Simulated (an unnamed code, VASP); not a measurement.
# ZrO2: VASP beside the unnamed code

One calculation is typed for both programs; each brings its own data sets. How far apart do they land? The cell is taken from a series of runs on this material, whose earlier steps may have relaxed, scaled, displaced or heated it; both programs get it as it stands.

Calculated with the unnamed code; plane waves, with VASP 6.6.1 beside it; LDA.

## (1) Set-up

Symmetry: P4_2/nmc, No. 137, tetragonal system. The conventional cell has a = 3.557 Å, b = 3.557 Å, c = 5.111 Å, α = 90.00°, β = 90.00°, γ = 90.00°. Nearest to Zr lie 8 O at 2.07 to 2.32 Å. O has 4 Zr at 2.07 to 2.32 Å nearest. Farther neighbours and most contacts between anions are not listed.

## (2) VASP: relaxation of cell and atoms, LDA

The relaxed volume is the usual yardstick between codes: in a stiff, nearly cubic crystal its relative difference is about their pressure difference at one cell divided by the bulk modulus.

Lines of VASP's logs that name or quote its potential files are left out.

The input, INCAR:

```
SYSTEM = ZrO2
PREC = Accurate
ENCUT = 600
EDIFF = 1E-07
NELM = 120
ISMEAR = 0
SIGMA = 0.01
LREAL = .FALSE.
ALGO = Normal
GGA = CA
NBANDS = 30
LASPH = .TRUE.
LORBIT = 11
LWAVE = .FALSE.
LCHARG = .FALSE.
ISIF = 3
IBRION = 2
NSW = 80
EDIFFG = -0.005
GGA_COMPAT = .FALSE.
NELMIN = 4
EFERMI = MIDGAP
KPAR = 2
```

The input, POSCAR:

```
ZrO2
1.0
    3.5574740000      0.0000000000      0.0000000000
    0.0000000000      3.5574740000      0.0000000000
    0.0000000000      0.0000000000      5.1111870000
Zr O
2 4
Direct
    0.0000000000      0.0000000000      0.0000000000
    0.5000000000      0.5000000000      0.5000000978
    0.0000000000      0.5000000000      0.2070761645
    0.0000000000      0.5000000000      0.7070762623
    0.5000000000      0.0000000000      0.2929239333
    0.5000000000      0.0000000000      0.7929238355
```

The input, KPOINTS:

```
Automatic mesh
0
Gamma
6 6 4
0 0 0
```

PAW data sets: Zr_sv and O (LDA family, release 64).

Started as:

```bash
$ mpirun -np 2 vasp_std
```

Numbers of over 12 decimals in the logs are rounded to 6 here.

What it wrote:

```text
[banner, memory and clock lines left out]
running    2 mpi-ranks, on    1 nodes
 distrk:  each k-point on    1 cores,    2 groups
 distr:  one band on    1 cores,    1 groups

 POSCAR found type information on POSCAR ZrO
 POSCAR found :  2 types and       6 ions
 LDA part: xc-table for (Slater(with rela. corr.)+CA(PZ))
 , standard interpolation
 POSCAR, INCAR and KPOINTS ok, starting setup
 FFT: planning ... GRIDC
 FFT: planning ... GRID_SOFT
 FFT: planning ... GRID
 WAVECAR not read
 entering main loop
       N       E                     dE             d eps       ncg     rms          rms(c)
DAV:   1     0.473984156183E+03    0.47398E+03   -0.29991E+04  1800   0.184E+03
DAV:   2    -0.425849975790E+02   -0.51657E+03   -0.49858E+03  2324   0.463E+02
DAV:   3    -0.731593374653E+02   -0.30574E+02   -0.30432E+02  2636   0.109E+02
DAV:   4    -0.746931876615E+02   -0.15339E+01   -0.15322E+01  2632   0.194E+01
DAV:   5    -0.747259281221E+02   -0.32740E-01   -0.32738E-01  2346   0.264E+00    0.390E+01
DAV:   6    -0.629785378410E+02    0.11747E+02   -0.62077E+01  2134   0.498E+01    0.168E+01
DAV:   7    -0.629154892526E+02    0.63049E-01   -0.42193E+00  2548   0.121E+01    0.949E+00
DAV:   8    -0.628362649344E+02    0.79224E-01   -0.39847E-01  2186   0.451E+00    0.801E-01
DAV:   9    -0.628301211017E+02    0.61438E-02   -0.85472E-02  2302   0.153E+00    0.507E-01
DAV:  10    -0.628294525565E+02    0.66855E-03   -0.18687E-02  2192   0.103E+00    0.293E-01
DAV:  11    -0.628293423864E+02    0.11017E-03   -0.31480E-03  2144   0.412E-01    0.139E-01
DAV:  12    -0.628292440059E+02    0.98380E-04   -0.41194E-04  2066   0.138E-01    0.170E-02
DAV:  13    -0.628292458912E+02   -0.18853E-05   -0.28363E-05  2496   0.355E-02    0.841E-03
DAV:  14    -0.628292459514E+02   -0.60174E-07   -0.40077E-07  1828   0.393E-03
   1 F= -.62829246E+02 E0= -.62829246E+02  d E =-.628292E+02
[... from here on, the cycles between the ionic steps are left out ...]
   2 F= -.62828712E+02 E0= -.62828712E+02  d E =0.533734E-03
   3 F= -.62829467E+02 E0= -.62829467E+02  d E =-.221442E-03
   4 F= -.62829470E+02 E0= -.62829470E+02  d E =-.224209E-03
   5 F= -.62829470E+02 E0= -.62829470E+02  d E =-.224198E-03
   6 F= -.62829519E+02 E0= -.62829519E+02  d E =-.486372E-04
   7 F= -.62829620E+02 E0= -.62829620E+02  d E =-.150149E-03
   8 F= -.62829627E+02 E0= -.62829627E+02  d E =-.156886E-03
   9 F= -.62829656E+02 E0= -.62829656E+02  d E =-.185983E-03
  10 F= -.62829646E+02 E0= -.62829646E+02  d E =0.997346E-05
 trial-energy change:    0.000010  1 .order    0.000007   -0.000054    0.000068
 step:   0.8081(harm=  0.8767)  dis= 0.00039  next Energy=   -62.829667 (dE=-0.109E-04)
 bond charge predicted
       N       E                     dE             d eps       ncg     rms          rms(c)
DAV:   1    -0.628296899544E+02   -0.43710E-04   -0.10055E-02  1812   0.712E-01    0.484E-02
DAV:   2    -0.628296790156E+02    0.10939E-04   -0.18552E-04  2246   0.859E-02    0.249E-02
DAV:   3    -0.628296677334E+02    0.11282E-04   -0.18248E-05  2300   0.339E-02    0.924E-03
DAV:   4    -0.628296673087E+02    0.42476E-06   -0.22727E-06  2506   0.928E-03    0.514E-03
DAV:   5    -0.628296672771E+02    0.31508E-07   -0.13552E-07  1362   0.277E-03
  11 F= -.62829667E+02 E0= -.62829667E+02  d E =-.111445E-04
 curvature:  -0.62 expect dE=-0.490E-06 dE for cont linesearch -0.109E-09
 trial: gam= 0.02760 g(F)=  0.116E-07 g(S)=  0.784E-06 ort =-0.826E-07 (trialstep = 0.175E+01)
 search vector abs. value=  0.820E-06
 reached required accuracy - stopping structural energy minimisation
```

Hardware: 2 MPI ranks of Intel Xeon 6975P-C (Granite Rapids), shared host.

From OUTCAR (step 2):

```text
ion  position               nearest neighbor table
   1  0.000  0.000  0.000-   3 2.07   6 2.07   3 2.07   6 2.07   4 2.32   4 2.32   5 2.32   5 2.32
                             2 3.59   2 3.59   2 3.59   2 3.59   2 3.59   2 3.59   2 3.59   2 3.59
   2  0.500  0.500  0.500-   5 2.07   5 2.07   4 2.07   4 2.07   6 2.32   6 2.32   3 2.32   3 2.32
                             1 3.59   1 3.59   1 3.59   1 3.59   1 3.59   1 3.59   1 3.59   1 3.59
   3  0.000  0.500  0.207-   1 2.07   1 2.07   2 2.32   2 2.32
   4  0.000  0.500  0.707-   2 2.07   2 2.07   1 2.32   1 2.32
   5  0.500  0.000  0.293-   2 2.07   2 2.07   1 2.32   1 2.32
   6  0.500  0.000  0.793-   1 2.07   1 2.07   2 2.32   2 2.32

  LATTYP: Found a simple tetragonal cell.
 ALAT       =     3.5574740000
 C/A-ratio  =     1.4367461294

 Subroutine GETGRP returns: Found 16 space group operations
 (whereof  8 operations were pure point group operations)

The static configuration has the point symmetry D_2d.
 The point group associated with its full space group is D_4h.

 Found     30 irreducible k-points:

   k-points           NKPTS =     30   k-points in BZ     NKDIM =     30   number of bands    NBANDS=     30

   dimension x,y,z NGX =    28 NGY =   28 NGZ =   42
   dimension x,y,z NGXF=    56 NGYF=   56 NGZF=   84

   ENCUT  =  600.0 eV  44.10 Ry    6.64 a.u.   7.11  7.11 10.21*2*pi/ulx,y,z

   NELECT =      48.0000    total number of electrons

 k-points in reciprocal lattice and weights: Automatic mesh
   0.00000000  0.00000000  0.00000000       0.007
   0.16666667  0.00000000  0.00000000       0.028
   0.33333333  0.00000000  0.00000000       0.028
   0.50000000  0.00000000  0.00000000       0.014
   0.16666667  0.16666667  0.00000000       0.028
   0.33333333  0.16666667  0.00000000       0.056
   0.50000000  0.16666667  0.00000000       0.028
   0.33333333  0.33333333  0.00000000       0.028
   0.50000000  0.33333333  0.00000000       0.028
[...]
0.50000000  0.33333333  0.50000000       0.028
   0.50000000  0.50000000  0.50000000       0.007

 average (electrostatic) potential at core
       1 -75.2350       2 -75.2350       3 -67.6303       4 -67.6303       5 -67.6303
       6 -67.6303

 E-fermi :   8.5543

 k-point     1 :       0.0000    0.0000    0.0000
  band No.  band energies     occupation
    ...
     20       5.3136      2.00000
     21       6.1399      2.00000
     22       6.4409      2.00000
     23       6.4409      2.00000
     24       6.4617      2.00000
     25      10.5212      0.00000
     26      11.0263      0.00000
     27      11.5072      0.00000
     28      11.9162      0.00000
     29      13.3831      0.00000
    ...

 k-point     2 :       0.1667    0.0000    0.0000
  band No.  band energies     occupation
    ...
     20       5.2345      2.00000
     21       5.9087      2.00000
     22       5.9113      2.00000
     23       6.4329      2.00000
     24       6.5191      2.00000
     25      10.9996      0.00000
     26      11.2084      0.00000
     27      11.4192      0.00000
     28      11.9385      0.00000
     29      13.5300      0.00000
    ...

 k-point     3 :       0.3333    0.0000    0.0000
  band No.  band energies     occupation
    ...
     20       4.6262      2.00000
     21       5.0000      2.00000
     22       5.8033      2.00000
     23       6.3323      2.00000
     24       6.5624      2.00000
     25      11.1608      0.00000
     26      11.1667      0.00000
     27      11.6914      0.00000
     28      11.9964      0.00000
     29      13.4917      0.00000
    ...

  Total        0.0054870      0.0054870      0.0061058      0.0000000      0.0000000     -0.0000000
  in kB        0.1357480      0.1357480      0.1510576      0.0000000      0.0000000     -0.0000000
  external PRESSURE =       0.1408512 kB  Pullay stress =       0.0000000 kB

  energy-cutoff  :      600.00
  volume of cell :       64.76
      direct lattice vectors                 reciprocal lattice vectors
     3.560139921  0.000000000  0.000000000     0.280887836  0.000000000  0.000000000
     0.000000000  3.560139921  0.000000000     0.000000000  0.280887836  0.000000000
    -0.000000000  0.000000000  5.109479751    -0.000000000  0.000000000  0.195714642

 POSITION                                       TOTAL-FORCE (eV/Angst)
 -----------------------------------------------------------------------------------
      0.00000      0.00000      0.00000         0.000000      0.000000      0.000000
      1.78007      1.78007      2.55474        -0.000000     -0.000000      0.000000
      3.56014      1.78007      1.06433        -0.000000      0.000000      0.000245
     -0.00000      1.78007      3.61907        -0.000000     -0.000000      0.000245
      1.78007      0.00000      1.49041         0.000000     -0.000000     -0.000245
      1.78007      0.00000      4.04515         0.000000      0.000000     -0.000245
 -----------------------------------------------------------------------------------
    total drift:                                0.000000      0.000000     -0.001926

  FREE ENERGIE OF THE ION-ELECTRON SYSTEM (eV)
  ---------------------------------------------------
  free  energy   TOTEN  =       -62.8296672771 eV

  energy  without entropy=      -62.8296672771  energy(sigma->0) =      -62.82966728

 reached required accuracy - stopping structural energy minimisation

 total charge
# of ion       s       p       d       tot
------------------------------------------
    1        2.186   6.062   1.425   9.672
    2        2.186   6.062   1.425   9.672
    3        1.552   3.535   0.000   5.087
    4        1.552   3.535   0.000   5.087
    5        1.552   3.535   0.000   5.087
    6        1.552   3.535   0.000   5.087
--------------------------------------------------
tot         10.579  26.263   2.849  39.691

[... 3 further parts left out ...]
```

## (3) the unnamed code: relaxation of cell and atoms, LDA

The unnamed code runs on its default PAW (the set named soft_2) files.

The same cell, functional (in two slightly different forms) and mesh now go to the unnamed code, which takes its cutoff from its data sets.

The input, input.yaml:

```yaml
crystal:
  lattice:
    - [3.5574738025, 0.0, 0.0]
    - [0.0, 3.5574738025, 0.0]
    - [0.0, 0.0, 5.1111872705]
  atoms:
    - { symbol: Zr, position: [0.0, 0.0, 0.0] }
    - { symbol: Zr, position: [0.5, 0.5, 0.5] }
    - { symbol: O, position: [0.0, 0.5, 0.2070761604] }
    - { symbol: O, position: [0.0, 0.5, 0.7070761604] }
    - { symbol: O, position: [0.5, 0.0, 0.2929238396] }
    - { symbol: O, position: [0.5, 0.0, 0.7929238396] }
kpoints:
  mp_grid: { grid: [6, 6, 4] }
hamiltonian:
  xc: lda
scf:
  occupations: { method: fixed }
output:
  forces: true
  stress: true
  eigenvalues: true
relax:
  adjacent_minimum: "off"
  f_tol: 0.001
  max_steps: 60
  cell: { stress_tol: 0.01 }
```

Started as:

```bash
$ dft run input.yaml --threads 4 --pin off --max-ram 9216MiB --backend cpu --events-out ev --progress --plain --runs-dir out
```

What it wrote:

```text
Engine: dft, x86_64-unknown-linux-gnu
Pseudopotentials: kind: paw
Pseudopotential: Zr, paw, valence charge 12, recommended cutoff 420 eV (normal), Zr.paw
Pseudopotential: O, paw, valence charge 6, recommended cutoff 420 eV (normal), O.paw
Functional definition: SPW92
  exchange = slater_x
  correlation = pw_c
Crystal: 6 atoms, lattice volume = 64.685 Å³
Basis set: ecut = 420 eV, 1253 PW (Γ)
Bands: 30, of which v1, the nominal top of the filled ones, is band 24 counted from 1 (23 counted from 0)
Symmetry: 16 space group operations
Space group: P42/nmc (ITA 137), of the structure as read, at distance tolerance 4.0e-5 Å
k-points: 30 of 144
Non-local potential: Zr, projectors of the file, l = 0: 3, l = 1: 2, l = 2: 2, l = 3: 2
Non-local potential: O, projectors of the file, l = 0: 2, l = 1: 2, l = 2: 1
PAW form: soft (Blöchl's): semilocal exchange-correlation on the pseudo side does not see the compensation charge
PAW frozen core: Zr, regenerated for the run's functional, and the local potential with it (the file was generated under x = pbe(κ = 0.804, μ = 0.219515), c = pbe(β = 0.066725))
PAW frozen core: O, regenerated for the run's functional, and the local potential with it (the file was generated under x = pbe(κ = 0.804, μ = 0.219515), c = pbe(β = 0.066725))
PAW one-centre angular grid: Zr, 590 points (default); XC on 64 Gauss nodes
PAW one-centre angular grid: O, 110 points (default); XC on 64 Gauss nodes
Initial density: superposition of atomic densities (neutral atoms: chi_scale 0, normalization atom), corrected by the library's trained network
Initial wavefunctions: pseudopotential atomic-orbital guess
Functional: x = slater, c = lda
SCF iter   1: F=—  HF=-10387.235398 eV  |F-HF|=—  |Δ(HF+E_count)|=         —  Δρ=1.83e-2  dr2=1.87e-1  ethr=1.77e-3  ⟨swp⟩=4.2  Hψ=3342  notcnv=0  defer=67
preconditioner: auto → Resta (q_TF=auto, 2.596 Å⁻¹)  ε∞=4.4  [insulator: Δε(μ)=3.745 eV  Ē_g=16.704 eV  n_scr=20 (ndim 8)  ℏωp=30.6 eV  f_vac=0.017  ε∞_Penn≈4.4]
SCF iter   2: F=—  HF=-10387.191558 eV  |F-HF|=—  |Δ(HF+E_count)|=   4.38e-2  Δρ=5.70e-3  dr2=8.46e-3  ethr=3.89e-4  ⟨swp⟩=2.0  Hψ=1524  notcnv=0  defer=118
SCF iter   3: F=—  HF=-10387.189463 eV  |F-HF|=—  |Δ(HF+E_count)|=   2.10e-3  Δρ=2.59e-3  dr2=2.08e-3  ethr=1.76e-5  ⟨swp⟩=2.0  Hψ=1344  notcnv=0  defer=120
SCF iter   4: F=—  HF=-10387.188911 eV  |F-HF|=—  |Δ(HF+E_count)|=   5.52e-4  Δρ=3.79e-4  dr2=7.45e-5  ethr=4.34e-6  ⟨swp⟩=3.0  Hψ=1487  notcnv=0  defer=120
SCF iter   5: F=—  HF=-10387.188897 eV  |F-HF|=—  |Δ(HF+E_count)|=   1.39e-5  Δρ=4.11e-5  dr2=1.41e-6  ethr=1.55e-7  ⟨swp⟩=2.1  Hψ=1332  notcnv=0  defer=60
SCF iter   6: F=-10387.188897 eV  HF=-10387.188897 eV  |F-HF|=1.16e-8  |Δ(HF+E_count)|=   7.09e-8  Δρ=6.56e-6  dr2=2.39e-8  ethr=2.08e-10  ⟨swp⟩=9.8  Hψ=4300  notcnv=0
SCF 1 converged in 6 iterations: F = -10387.188897 eV  dr2 = 2.39e-8
  greatest PAW one-centre occupation: 0.997 electrons in one spin orbital (limit 2), on the Zr atom at site 1 (counted from 0), in its partial waves of l = 0
relax step   1: F+E_penalty+E_count = -10387.18889735 eV  Δ(F+E_penalty+E_count) = +0.000e0 eV  max|allowed force component| = 2.679e-4 eV/Å  Δτ_max = 0.0000 Å  P = -0.016 GPa  Ω = 64.685 Å³  (6 SCF iters, dr2 threshold 1.00e-7 eV, accepted)
[...]
relax step   2: F+E_penalty+E_count = -10387.18893334 eV  Δ(F+E_penalty+E_count) = -3.598e-5 eV  max|allowed force component| = 6.343e-4 eV/Å  Δτ_max = 0.0000 Å  P = +0.004 GPa  Ω = 64.680 Å³  energy of the carried Pulay correction = +3.571e-5 eV  (4 SCF iters, dr2 threshold 1.12e-9 eV, accepted)
[...]
relax step   3: F+E_penalty+E_count = -10387.18893334 eV  Δ(F+E_penalty+E_count) = -7.276e-12 eV  max|allowed force component| = 6.332e-4 eV/Å  Δτ_max = 0.0000 Å  P = +0.003 GPa  Ω = 64.680 Å³  stress off target by 8.76e-3 GPa  SCF on the basis re-selected at this cell (its energy is not comparable with the rows above)  (4 SCF iters)
basis re-selected at this cell: Δ(F+E_penalty+E_count) = -7.276e-12 eV, ΔP = -0.001 GPa vs the last step (what re-selecting the basis moved, of the pressure what is left beyond the Pulay correction that the steps carried, after the strain that the cell walked since its last selection, with what the two solves' SCF thresholds leave and, on support functions, any second-order correction that the steps lacked; it is no  [...]
SCF converged after 4 iterations
Free energy (F): -10387.188933 eV
Harris-Foulkes:  -10387.188933 eV  (|F-HF|=0.00e0)
Internal energy: -10387.188933 eV  (E = F + TS)
E sigma→0 (E₀):  -10387.188933 eV
Fermi energy:    11.527477 eV
--- Per-component energies (eV) ---
  E_band       = -122.665761
  E_kinetic    = 1376.216232
  E_local      = -2276.672784  (includes V_loc(G=0)·N_el)
  E_nonlocal   = 359.121337
  E_hartree    = 746.169795
  E_xc         = -617.150528
  E_vxc        = -762.204679  (∫ρ·V_xc dr)
  E_paw        = -6284.981613  (= ΣΔE_a)
  E_vpaw       = -311.475661  (= ΣTr[D̂ρ^β])
  E_aug_tail   = 0.010224  (compensation charges beyond the density's cutoff)
  E_ewald      = -3691.030084
  E_core_change = 1.128488  (= ΣΔE_core)
  E_smearing   = -0.000000  (= −TS)
  E_closure    = 0.000000  (closes the sum)
  Σ components = -10387.188933   (vs F -10387.188933, Δ=0.00e0)
--- Forces (eV/Å), atoms counted from 1 ---
  atom   1  Zr    -0.00000000     0.00000000     0.00000000
  atom   2  Zr     0.00000000    -0.00000000     0.00000000
  atom   3  O      0.00000000    -0.00000000     0.00063317
  atom   4  O     -0.00000000     0.00000000     0.00063317
  atom   5  O     -0.00000000     0.00000000    -0.00063317
  atom   6  O      0.00000000    -0.00000000    -0.00063317
  max |Σ_I F_I| component: 7.63e-17 eV/Å
--- Stress (GPa, compression-positive) ---
        0.000592      -0.000000       0.000000
       -0.000000       0.000592      -0.000000
        0.000000      -0.000000       0.008761
  P = ⅓ Tr σ = 0.0033 GPa (0.033 kbar)
--- Band table (eV; the first three rows and the last of 30) ---
  k-point 0: bands = [... 20 lower, 11.0524, 11.3895, 11.3895, 11.4082, 15.5050, 16.0048, 16.5329, 16.8871, ... 2 higher]
  k-point 1: bands = [... 20 lower, 10.7533, 10.7533, 11.4392, 11.4392, 15.6760, 16.2565, 16.6450, 16.6697, ... 2 higher]
  k-point 2: bands = [... 20 lower, 11.0976, 11.0976, 11.4851, 11.4851, 16.1261, 16.1261, 16.6771, 16.6771, ... 2 higher]
  k-point 29: bands = [... 20 lower, 10.1685, 10.1685, 11.5275, 11.5275, 16.7776, 16.7776, 17.0743, 17.0743, ... 2 higher]
--- Relaxed structure (2 steps of the walk, 2 accepted, 1 SCFs on fresh bases) ---
  F+E_penalty+E_count = -10387.18893334 eV   max|allowed force component| = 6.332e-4 eV/Å   (the final SCF, on the basis selected at the relaxed cell)
  cell:  # Å, volume = 64.6798 Å³
    - [3.557433, 0, 0]
    - [0, 3.557433, 0]
    - [0, 0, 5.110873]
  atoms:
    - { symbol: Zr, position: [0, 0, 0] }
    - { symbol: Zr, position: [0.5, 0.5, 0.5] }
    - { symbol: O, position: [0, 0.5, 0.207084] }
    - { symbol: O, position: [0, 0.5, 0.707084] }
    - { symbol: O, position: [0.5, 0, 0.292916] }
    - { symbol: O, position: [0.5, 0, 0.792916] }
```

Elapsed: 2.1 s, on 4 threads of Intel Xeon Platinum 8488C (Sapphire Rapids), shared host; peak memory 0.42 GiB.

Reading the cycles: dr2 is the Hartree energy of the density residual (eV), the measure of convergence; HF is the Harris–Foulkes estimate of the energy, which meets the free energy F at convergence.

## (4) Differences

Known differences besides the potentials themselves: the two LDA forms differ slightly; fixed occupations in the unnamed code, narrow Gaussian smearing in VASP; the cutoff is 420 eV in the unnamed code and 600 eV in VASP; VASP's log shows a relativistic correction to its local exchange, the unnamed code's none; the unnamed code adds a Pulay correction to the stress that steers its cell, VASP none. Total energies have different zeros and are not compared.

The two programs side by side:

```csv
quantity,unnamed code,VASP,difference
volume (Å³),64.68,64.76,-0.12 %
"edge a after relaxation, in the typed setting (Å)",3.557,3.560,-0.08 %
"edge c after relaxation, in the typed setting (Å)",5.111,5.109,+0.03 %
```

(Continued in part 2 of 2.)

[Lines on the potential files, build, host, timing and source positions are cut from VASP's logs without a mark.]

[Logs are printed without paths, hosts, clocks, repeated set-up lines and the standing remarks that a program may print on its own settings, such as how far it seeks lower states.]

[Hosts, paths, dates, database ids (printed as entryN), source tags and the programs' standing remarks are cut or masked in the printed files.]

[VASP runs that did not converge can be left out without a line of their own.]
